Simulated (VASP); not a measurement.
A run of VASP 6.6.1:

File INCAR:

```
SYSTEM = LuZr
PREC = Accurate
ENCUT = 520
EDIFF = 1E-6
ISMEAR = -1
SIGMA = 0.1
LREAL = .FALSE.
LASPH = .TRUE.
NELM = 100
ALGO = Fast
ISIF = 2
LWAVE = .FALSE.
LCHARG = .FALSE.
GGA = PE
NBANDS = 26
```

File KPOINTS:

```
regular mesh
0
G
  9 9 5
  0 0 0
```

The input POSCAR:

```
LuZr
1.0
    3.3717000000      0.0000000000      0.0000000000
   -1.6859000000      2.9200000000      0.0000000000
    0.0000000000      0.0000000000      5.2615000000
Lu Zr
1 1
Direct
    0.0000000000      0.0000000000      0.0000000000
    0.3333333333      0.6666666667      0.5000000000
```

Potentials or basis: VASP PAW PBE potentials, release 64 (Lu, Zr_sv).

Launch:

```console
$ cat potpaw_PBE.64/Lu/POTCAR potpaw_PBE.64/Zr_sv/POTCAR > POTCAR
$ mpirun -np 1 vasp_std > vasp.out
```

Hardware: 1 thread of AMD EPYC 7R43 64-Core Processor (Zen 3), with other jobs on the host.

Q: Estimate the wall time of this run.

A: It took 15 min on 1 thread of AMD EPYC 7R43 64-Core Processor (Zen 3), on a shared host, peak memory 0.25 GiB. Counts: scf iterations 72, k points 75.
